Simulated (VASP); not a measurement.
# K3NaS2 (P-6m2) in VASP: further runs

The runs below take K3NaS2 through single point, relaxation of cell and atoms, with PBEsol.

All numbers are computed with VASP 6.6.1; they aren't measurements. Logs are shortened: lines on timing, memory, paths and dates and some standing lists are left out, and cuts for length are marked.

### 1 The cell of the first run

The structure is hexagonal, space group P-6m2 (No. 187). Conventional cell: a = 5.026 Å, b = 5.026 Å, c = 7.115 Å, α = 90.00°, β = 90.00°, γ = 120.00°. Within 4.5 Å of K (site symmetry 3m) lie 6 S at 3.40 to 3.41 Å and 3 Na at 3.40 Å and 5 K at 3.41 to 3.58 Å. K (site symmetry -6m2) has 5 S at 2.90 to 3.56 Å and 6 K at 3.41 Å within 3.8 Å. Within 3.8 Å of Na (site symmetry -6m2) lie 5 S at 2.90 to 3.56 Å and 6 K at 3.40 Å. Within 3.8 Å of S (site symmetry -6m2) lie 3 Na at 2.90 Å and 8 K at 3.40 to 3.56 Å. Within 3.8 Å of S (site symmetry -6m2) lie 9 K at 2.90 to 3.41 Å and 2 Na at 3.56 Å.

### 2 Single point, PBEsol

INCAR

```
PREC     = Accurate       # precision mode
ENCUT    = 520            # plane-wave cutoff, eV
EDIFF    = 1E-7           # SCF threshold, eV
ISMEAR   = 0              # smearing method
SIGMA    = 0.02           # smearing width, eV
LREAL    = False          # projectors in reciprocal space
LASPH    = True           # aspherical terms in the spheres
NELM     = 100            # most SCF steps
ALGO     = Normal         # electronic algorithm
ISIF     = 2              # what is computed and relaxed
LWAVE    = False          # write WAVECAR
LCHARG   = True           # write CHGCAR
GGA      = PS             # functional
LELF     = True           # ELF
LVHAR    = True         
NBANDS   = 32             # bands
```

KPOINTS

```
regular mesh
0
Gamma
  6 6 4
```

POSCAR

```
K3NaS2
1.0
    5.0263902196      0.0000000000      0.0000000000
   -2.5131951098      4.3529816195      0.0000000000
    0.0000000000      0.0000000000      7.1149951046
K Na S
3 1 2
Direct
    0.6666666667      0.3333333333      0.7483131639
    0.6666666667      0.3333333333      0.2516868361
    0.3333333333      0.6666666667      0.0000000000
    0.0000000000      0.0000000000      0.5000000000
    0.3333333333      0.6666666667      0.5000000000
    0.0000000000      0.0000000000      0.0000000000
```

Potentials or basis: VASP PAW PBE potentials, release 64 (K_sv, Na_pv, S).

Launch:

```
$ cat potpaw_PBE.64/K_sv/POTCAR potpaw_PBE.64/Na_pv/POTCAR potpaw_PBE.64/S/POTCAR > POTCAR
$ mpirun -np 1 vasp_std > vasp.out
```

OUTCAR:

```text
PREC = Accurate
   ENCUT = 520
   EDIFF = 1E-7
   ISMEAR = 0
   LREAL = False
   LASPH = True
   NELM = 100
   ISIF = 2
   GGA = PS

 ion  position               nearest neighbor table
   1  0.667  0.333  0.748-   3 3.41   3 3.41   3 3.41   2 3.53   2 3.58
   2  0.667  0.333  0.252-   3 3.41   3 3.41   3 3.41   1 3.53   1 3.58
   3  0.333  0.667  0.000-   6 2.90   6 2.90   6 2.90   1 3.41   2 3.41   1 3.41   2 3.41   1 3.41
                             2 3.41
   4  0.000  0.000  0.500-
   5  0.333  0.667  0.500-
   6  0.000  0.000  0.000-   3 2.90   3 2.90   3 2.90

  LATTYP: Found a hexagonal cell.
 ALAT       =     5.0263902196
 C/A-ratio  =     1.4155278030

  Lattice vectors:

 A1 = (   5.0263902196,   0.0000000000,   0.0000000000)
 A2 = (  -2.5131951098,   4.3529816195,   0.0000000000)
 A3 = (   0.0000000000,   0.0000000000,   7.1149951046)

Analysis of symmetry for initial positions (statically):
=====================================================================
 Subroutine PRICEL returns:
 Original cell was already a primitive cell.

 Routine SETGRP: Setting up the symmetry group for a
 hexagonal supercell.

 Subroutine GETGRP returns: Found 12 space group operations
 (whereof 12 operations were pure point group operations)
 out of a pool of 24 trial point group operations.

The static configuration has the point symmetry D_3h.

Analysis of symmetry for dynamics (positions and initial velocities):
=====================================================================
 Subroutine PRICEL returns:
 Original cell was already a primitive cell.

 Routine SETGRP: Setting up the symmetry group for a
 hexagonal supercell.

 Subroutine GETGRP returns: Found 12 space group operations
 (whereof 12 operations were pure point group operations)
 out of a pool of 24 trial point group operations.

The dynamic configuration has the point symmetry D_3h.

 Subroutine INISYM returns: Found 12 space group operations
 (whereof 12 operations are pure point group operations),
 and found     1 'primitive' translations

----------------------------------------------------------------------------------------

                                     Primitive cell

  volume of cell :     155.6746

[... 91 lines left out ...]
   NELM   =    100;   NELMIN=  2; NELMDL= -5     # of ELM steps
   EDIFF  = 0.1E-06   stopping-criterion for ELM
   LREAL  =      F    real-space projection
   EDIFFG = 0.1E-05   stopping-criterion for IOM
   NSW    =      0    number of steps for IOM
   IBRION =     -1    ionic relax: 0-MD 1-quasi-New 2-CG
   NFREE  =      0    steps in history (QN), initial steepest desc. (CG)
   ISIF   =      2    stress and relaxation
   ISYM   =      2    0-nonsym 1-usesym 2-fastsym
   POTIM  = 0.5000    time-step for ionic-motion
   TEBEG  =    0.0;   TEEND  =   0.0 temperature during run
   PSTRESS=    0.0 pullay stress
   NELECT =      46.0000    total number of electrons
   NUPDOWN=      -1.0000    fix difference up-down
   EMIN   =  10.00;   EMAX   =-10.00  energy-range for DOS
   EFERMI =   0.00;   METHOD = LEGACY
   ISMEAR =     0;   SIGMA  =   0.02  broadening in eV -4-tet -1-fermi 0-gaus
   EFERMI_NEDOS =   21; number of points for ismear=-14 and -15
   IALGO  =     38    algorithm
   IMIX   =      4    mixing-type and parameters
     AMIX     =   0.40;   BMIX     =  1.00
     AMIX_MAG =   1.60;   BMIX_MAG =  1.00
  volume/ion in A,a.u.               =      25.95       175.09
  Fermi-wavevector in a.u.,A,eV,Ry     =   1.090406  2.060569 16.177126  1.188985
  Thomas-Fermi vector in A             =   2.226630
   LORBIT       =      0    0 simple, 1 ext, 2 COOP (PROOUT), +10 PAW based schemes
   GGA     = PS    functional components
   LHFCALC =     F    Hartree Fock is set to
   AEXX    =    0.0000 exact exchange contribution
   IVDW    =     0    specifies the selected vdW correction
   LEPSILON=     F    determine dielectric tensor
   LRPA    =     F    only Hartree local field effects (RPA)
 non-spin polarized calculation
 Gauss-broadening in eV      SIGMA  =   0.02
  energy-cutoff  :      520.00
  volume of cell :      155.67
 maximum number of plane-waves:      4250
 NGX is ok and might be reduce to    40
   NGX = 19   NGY = 19   NGZ = 27

 number of electron      46.0000002 magnetization

 Free energy of the ion-electron system (eV)
  ---------------------------------------------------
  ext. energy  EPLUGINS =         0.00000000
  ---------------------------------------------------
  free energy    TOTEN  =       -19.52929722 eV

  energy without entropy =      -19.52929722  energy(sigma->0) =      -19.52929722

 E-fermi :   1.1630     XC(G=0):  -8.5270

 val. band max:        0.9646841160   @ k =   0.0000   0.0000   0.0000
 cond. band min:       3.0187007824   @ k =   0.0000   0.0000   0.0000
 fundamental gap:      2.0540166664
 Fermi energy:         1.1630276338

 k-point     1 :       0.0000    0.0000    0.0000
  band No.  band energies     occupation
      1     -28.8738      2.00000
      2     -28.8230      2.00000
      3     -28.0252      2.00000
      4     -22.3164      2.00000
      5     -22.2951      2.00000
      6     -22.2951      2.00000
[... 724 lines left out ...]
     31       7.1145      0.00000
     32       7.4107      0.00000

------------------------ aborting loop because EDIFF is reached ----------------------------------------

  FORCE on cell =-STRESS in cart. coord.  units (eV):
  Direction    XX          YY          ZZ          XY          YZ          ZX
  --------------------------------------------------------------------------------------
  -------------------------------------------------------------------------------------
  Total        0.0991798      0.0991798      0.0322504      0.0000000      0.0000000      0.0000000
  in kB        1.0207421      1.0207421      0.3319161      0.0000000      0.0000000      0.0000000
  external PRESSURE =       0.7911335 kB  Pullay stress =       0.0000000 kB

 VOLUME and BASIS-vectors are now :
 -----------------------------------------------------------------------------
  energy-cutoff  :      520.00
  volume of cell :      155.67
      direct lattice vectors                 reciprocal lattice vectors
     5.026390220  0.000000000  0.000000000     0.198949934  0.114863798  0.000000000
    -2.513195110  4.352981620  0.000000000     0.000000000  0.229727595  0.000000000
     0.000000000  0.000000000  7.114995105     0.000000000  0.000000000  0.140548234

 POSITION                                       TOTAL-FORCE (eV/Angst)
 -----------------------------------------------------------------------------------
      2.51320      1.45099      5.32424         0.000000     -0.000000     -0.001382
      2.51320      1.45099      1.79075         0.000000     -0.000000      0.001382
     -0.00000      2.90199      0.00000        -0.000000      0.000000      0.000000
      0.00000      0.00000      3.55750        -0.000000     -0.000000      0.000000
     -0.00000      2.90199      3.55750        -0.000000      0.000000      0.000000
      0.00000      0.00000      0.00000         0.000000     -0.000000      0.000000
 -----------------------------------------------------------------------------------
    total drift:                               -0.000001      0.000000     -0.000000

  FREE ENERGIE OF THE ION-ELECTRON SYSTEM (eV)
  ---------------------------------------------------
  free  energy   TOTEN  =       -19.5292972204 eV

  energy  without entropy=      -19.5292972204  energy(sigma->0) =      -19.52929722
```

OSZICAR:

```text
N       E                     dE             d eps       ncg     rms          rms(c)
DAV:   1     0.378444194023E+03    0.37844E+03   -0.21415E+04  1344   0.135E+03
DAV:   2     0.141068822838E+02   -0.36434E+03   -0.34857E+03  1392   0.386E+02
DAV:   3    -0.199830922208E+02   -0.34090E+02   -0.33848E+02  2024   0.104E+02
DAV:   4    -0.214091442936E+02   -0.14261E+01   -0.14200E+01  2016   0.196E+01
DAV:   5    -0.214709564678E+02   -0.61812E-01   -0.61802E-01  2152   0.314E+00    0.758E+00
DAV:   6    -0.196631204261E+02    0.18078E+01   -0.36817E+00  1856   0.890E+00    0.670E+00
DAV:   7    -0.195447333729E+02    0.11839E+00   -0.11303E+00  1768   0.408E+00    0.495E+00
DAV:   8    -0.195650758035E+02   -0.20342E-01   -0.42115E-01  1656   0.283E+00    0.211E+00
DAV:   9    -0.195278203956E+02    0.37255E-01   -0.14131E-01  1736   0.143E+00    0.594E-01
DAV:  10    -0.195294487485E+02   -0.16284E-02   -0.12097E-02  1848   0.421E-01    0.258E-01
DAV:  11    -0.195293227323E+02    0.12602E-03   -0.20841E-03  1800   0.174E-01    0.146E-01
DAV:  12    -0.195293126189E+02    0.10113E-04   -0.22620E-04  2080   0.889E-02    0.867E-02
DAV:  13    -0.195292995086E+02    0.13110E-04   -0.56743E-05  1808   0.388E-02    0.418E-02
DAV:  14    -0.195292993556E+02    0.15294E-06   -0.11436E-05  2016   0.176E-02    0.232E-02
DAV:  15    -0.195292973387E+02    0.20169E-05   -0.35895E-06  1760   0.722E-03    0.720E-03
DAV:  16    -0.195292970665E+02    0.27222E-06   -0.78826E-07  1712   0.350E-03    0.353E-03
DAV:  17    -0.195292971813E+02   -0.11480E-06   -0.10957E-07  1344   0.147E-03    0.250E-03
DAV:  18    -0.195292972204E+02   -0.39045E-07   -0.13281E-08  1056   0.686E-04
   1 F= -.19529297E+02 E0= -.19529297E+02  d E =-.151728E-46
```

stdout:

```text
POSCAR found type information on POSCAR K NaS
 POSCAR found :  3 types and       6 ions
 scaLAPACK will be used
 -----------------------------------------------------------------------------
|                                                                             |
|                                                                             |
|     You enforced a specific xc type in the INCAR file but a different       |
|     I HOPE YOU KNOW WHAT YOU ARE DOING!                                     |
|                                                                             |
 -----------------------------------------------------------------------------

 LDA part: xc-table for (Slater+PW92), standard interpolation
 POSCAR, INCAR and KPOINTS ok, starting setup
 FFT: planning ... GRIDC
 FFT: planning ... GRID_SOFT
 FFT: planning ... GRID
 WAVECAR not read
 entering main loop
```

Wall time 99 s (1 thread of Intel Xeon 6975P-C (Granite Rapids), shared host); peak memory 0.31 GiB.

Results:

```yaml
Free_energy: -19.5293 eV
Pressure: 0.1 GPa
Band_gap_on_the_k_mesh: 2.05 eV
```

Caveat: the PAW data sets were made with another functional, which shifts forces and pressure a little.

### 3 Single point, PBEsol

This run uses another cell than the first one, of 27.62 Å³/atom.

INCAR

```
ALGO     = Normal         # electronic algorithm
EDIFF    = 1E-7           # SCF threshold, eV
ENCUT    = 520            # plane-wave cutoff, eV
GGA      = PS             # functional
ISIF     = 2              # what is computed and relaxed
ISMEAR   = 0              # smearing method
LASPH    = T              # aspherical terms in the spheres
LCHARG   = F              # write CHGCAR
LREAL    = F              # projectors in reciprocal space
LWAVE    = F              # write WAVECAR
NBANDS   = 32             # bands
NELM     = 80             # most SCF steps
PREC     = Accurate       # precision mode
SIGMA    = 0.1            # smearing width, eV
```

KPOINTS

```
k-points
0
Gamma
  6 6 4
```

POSCAR

```
K3NaS2
1.0
    5.0945412452      0.0000000000      0.0000000000
   -2.5472706226      4.4120021390      0.0000000000
    0.0000000000      0.0000000000      7.3728880000
K Na S
3 1 2
Direct
    0.6666666700      0.3333333300      0.7477030000
    0.6666666700      0.3333333300      0.2522970000
    0.3333333300      0.6666666700      0.0000000000
    0.0000000000      0.0000000000      0.5000000000
    0.3333333300      0.6666666700      0.5000000000
    0.0000000000      0.0000000000      0.0000000000
```

Potentials or basis: VASP PAW PBE potentials, release 64 (K_sv, Na_pv, S).

Launch:

```
$ cat potpaw_PBE.64/K_sv/POTCAR potpaw_PBE.64/Na_pv/POTCAR potpaw_PBE.64/S/POTCAR > POTCAR
$ mpirun -np 1 vasp_std > vasp.out
```

Wall time 87 s (1 thread of Intel Xeon 6975P-C (Granite Rapids), shared host); peak memory 0.32 GiB.

Results (log left out):

| Quantity | Value |
| --- | --- |
| Free energy | -19.4991 eV |
| Pressure | -1.1 GPa |
| Largest force | 0.010 eV/Å |
| Band gap on the k mesh | 1.84 eV |

Forces on the atoms (eV/Å):
```
K    0.000  0.000  0.010
K    0.000  0.000 -0.010
K    0.000  0.000  0.000
Na   0.000  0.000  0.000
S    0.000  0.000  0.000
S    0.000  0.000  0.000
```

Stress tensor (GPa, compression positive):
```
-1.24  0.00  0.00
 0.00 -1.24  0.00
 0.00  0.00 -0.86
```

Levels at points of the mesh, in eV from the valence-band top:
```csv
k point,band 21,band 22,band 23,band 24,band 25,band 26
"(0.00, 0.00, 0.00)",-0.51,-0.51,0.00,1.84,4.13,4.53
"(0.50, 0.00, 0.00)",-0.79,-0.64,-0.41,3.31,4.34,4.78
"(0.00, 0.00, 0.50)",-0.82,-0.66,-0.66,3.02,3.77,4.82
"(0.50, 0.00, 0.50)",-0.58,-0.46,-0.42,3.83,4.29,4.56
```

Caveat: the PAW data sets were made with another functional, which shifts forces and pressure a little.

### 4 Relaxation of cell and atoms, PBEsol

This run uses another cell than the first one, of 27.62 Å³/atom.

INCAR

```
PREC = Accurate ; ENCUT = 600
EDIFF = 1E-7 ; ISMEAR = 0
SIGMA = 0.02 ; LREAL = F
LASPH = T ; NELM = 100
ALGO = Normal ; ISIF = 3
LWAVE = F ; LCHARG = F
GGA = PS ; IBRION = 2
NSW = 100 ; EDIFFG = -0.005
```

KPOINTS

```
Automatic mesh
0
Gamma
  6 6 4
```

POSCAR is that of step 3.

Launch:

```
$ cat potpaw_PBE.64/K_sv/POTCAR potpaw_PBE.64/Na_pv/POTCAR potpaw_PBE.64/S/POTCAR > POTCAR
$ mpirun -np 1 vasp_std > vasp.out
```

Wall time 7.6 min (1 thread of Intel Xeon 6975P-C (Granite Rapids), shared host); peak memory 0.38 GiB.

It converged, with:

- Free energy: -19.5306 eV
- Relaxed volume: 26.04 Å³/atom
- Relaxed cell: a = 5.032 Å, b = 5.032 Å, c = 7.126 Å, α = 90.00°, β = 90.00°, γ = 120.00°
- Space group after relaxing (to 0.1 Å): P-6m2 (No. 187)
- Energy gained by relaxing: 5.2 meV/atom
- Ionic steps: 8
- Pressure after relaxing: 0.0 GPa
- Largest force after relaxing: 0.005 eV/Å
- Band gap on the k mesh: 2.04 eV

Forces on the atoms (eV/Å):
```
K    0.000  0.000 -0.005
K    0.000  0.000  0.005
K    0.000  0.000  0.000
Na   0.000  0.000  0.000
S    0.000  0.000  0.000
S    0.000  0.000  0.000
```

Step by step:
| step | energy change (eV) | largest force (eV/Å) | pressure (GPa) | volume (Å³) |
| --- | --- | --- | --- | --- |
| 1 | 0.0000 | 0.0106 | -1.09 | 165.72 |
| 2 | -0.0225 | 0.0108 | -0.48 | 161.25 |
| 3 | -0.0269 | 0.0111 | -0.05 | 158.49 |
| 4 | -0.0269 | 0.0111 | -0.03 | 158.35 |
| 5 | -0.0279 | 0.0090 | -0.03 | 158.07 |
| 6 | -0.0300 | 0.0025 | -0.01 | 157.23 |
| 7 | -0.0304 | 0.0107 | 0.04 | 155.51 |
| 8 | -0.0309 | 0.0048 | 0.02 | 156.25 |

Final structure:
```yaml
crystal:
  lattice:
    - [5.03180, 0.00000, 0.00000]
    - [-2.51590, 4.35767, 0.00000]
    - [0.00000, 0.00000, 7.12595]
  atoms:
    - { symbol: K, position: [0.66667, 0.33333, 0.74845] }
    - { symbol: K, position: [0.66667, 0.33333, 0.25155] }
    - { symbol: K, position: [0.33333, 0.66667, 0.00000] }
    - { symbol: Na, position: [0.00000, 0.00000, 0.50000] }
    - { symbol: S, position: [0.33333, 0.66667, 0.50000] }
    - { symbol: S, position: [0.00000, 0.00000, 0.00000] }
```

Levels at points of the mesh, in eV from the valence-band top:
```csv
k point,band 20,band 21,band 22,band 23,band 24,band 25,band 26,band 27
"(0.00, 0.00, 0.00)",-1.05,-0.54,-0.54,0.00,2.04,4.15,4.78,4.79
"(0.50, 0.00, 0.00)",-0.98,-0.86,-0.69,-0.46,3.33,4.53,4.92,5.21
"(0.00, 0.00, 0.50)",-0.89,-0.89,-0.75,-0.75,3.27,4.04,4.81,4.81
"(0.50, 0.00, 0.50)",-0.99,-0.62,-0.50,-0.46,3.98,4.48,4.63,5.22
```

Caveat: the PAW data sets were made with another functional, which shifts forces and pressure a little.

### 5 The runs side by side

```csv
task,cell,cutoff (eV),smearing,gap on the mesh (eV),pressure (GPa)
single point,"a = 5.026, b = 5.026, c = 7.115 Å, angles 90.0, 90.0, 120.0°, 6 atoms, atomic positions A",520,gaussian 0.02 eV,2.05,0.1
single point,"a = 5.095, b = 5.095, c = 7.373 Å, angles 90.0, 90.0, 120.0°, 6 atoms, atomic positions B",520,gaussian 0.1 eV,1.84,-1.1
relaxation of cell and atoms,"relaxed from a = 5.095, b = 5.095, c = 7.373 Å, angles 90.0, 90.0, 120.0°, 6 atoms, atomic positions B",600,gaussian 0.02 eV,2.04,0.0
```

Alike in all rows: level PBEsol; potentials or basis VASP PAW PBE potentials, release 64 (K_sv, Na_pv, S); no spin polarisation; k mesh 6 × 6 × 4.

Caveats: the PAW data sets were made with another functional, which shifts forces and pressure a little.

Total energies depend on the potentials used, so only differences within one code and one set of settings carry meaning.
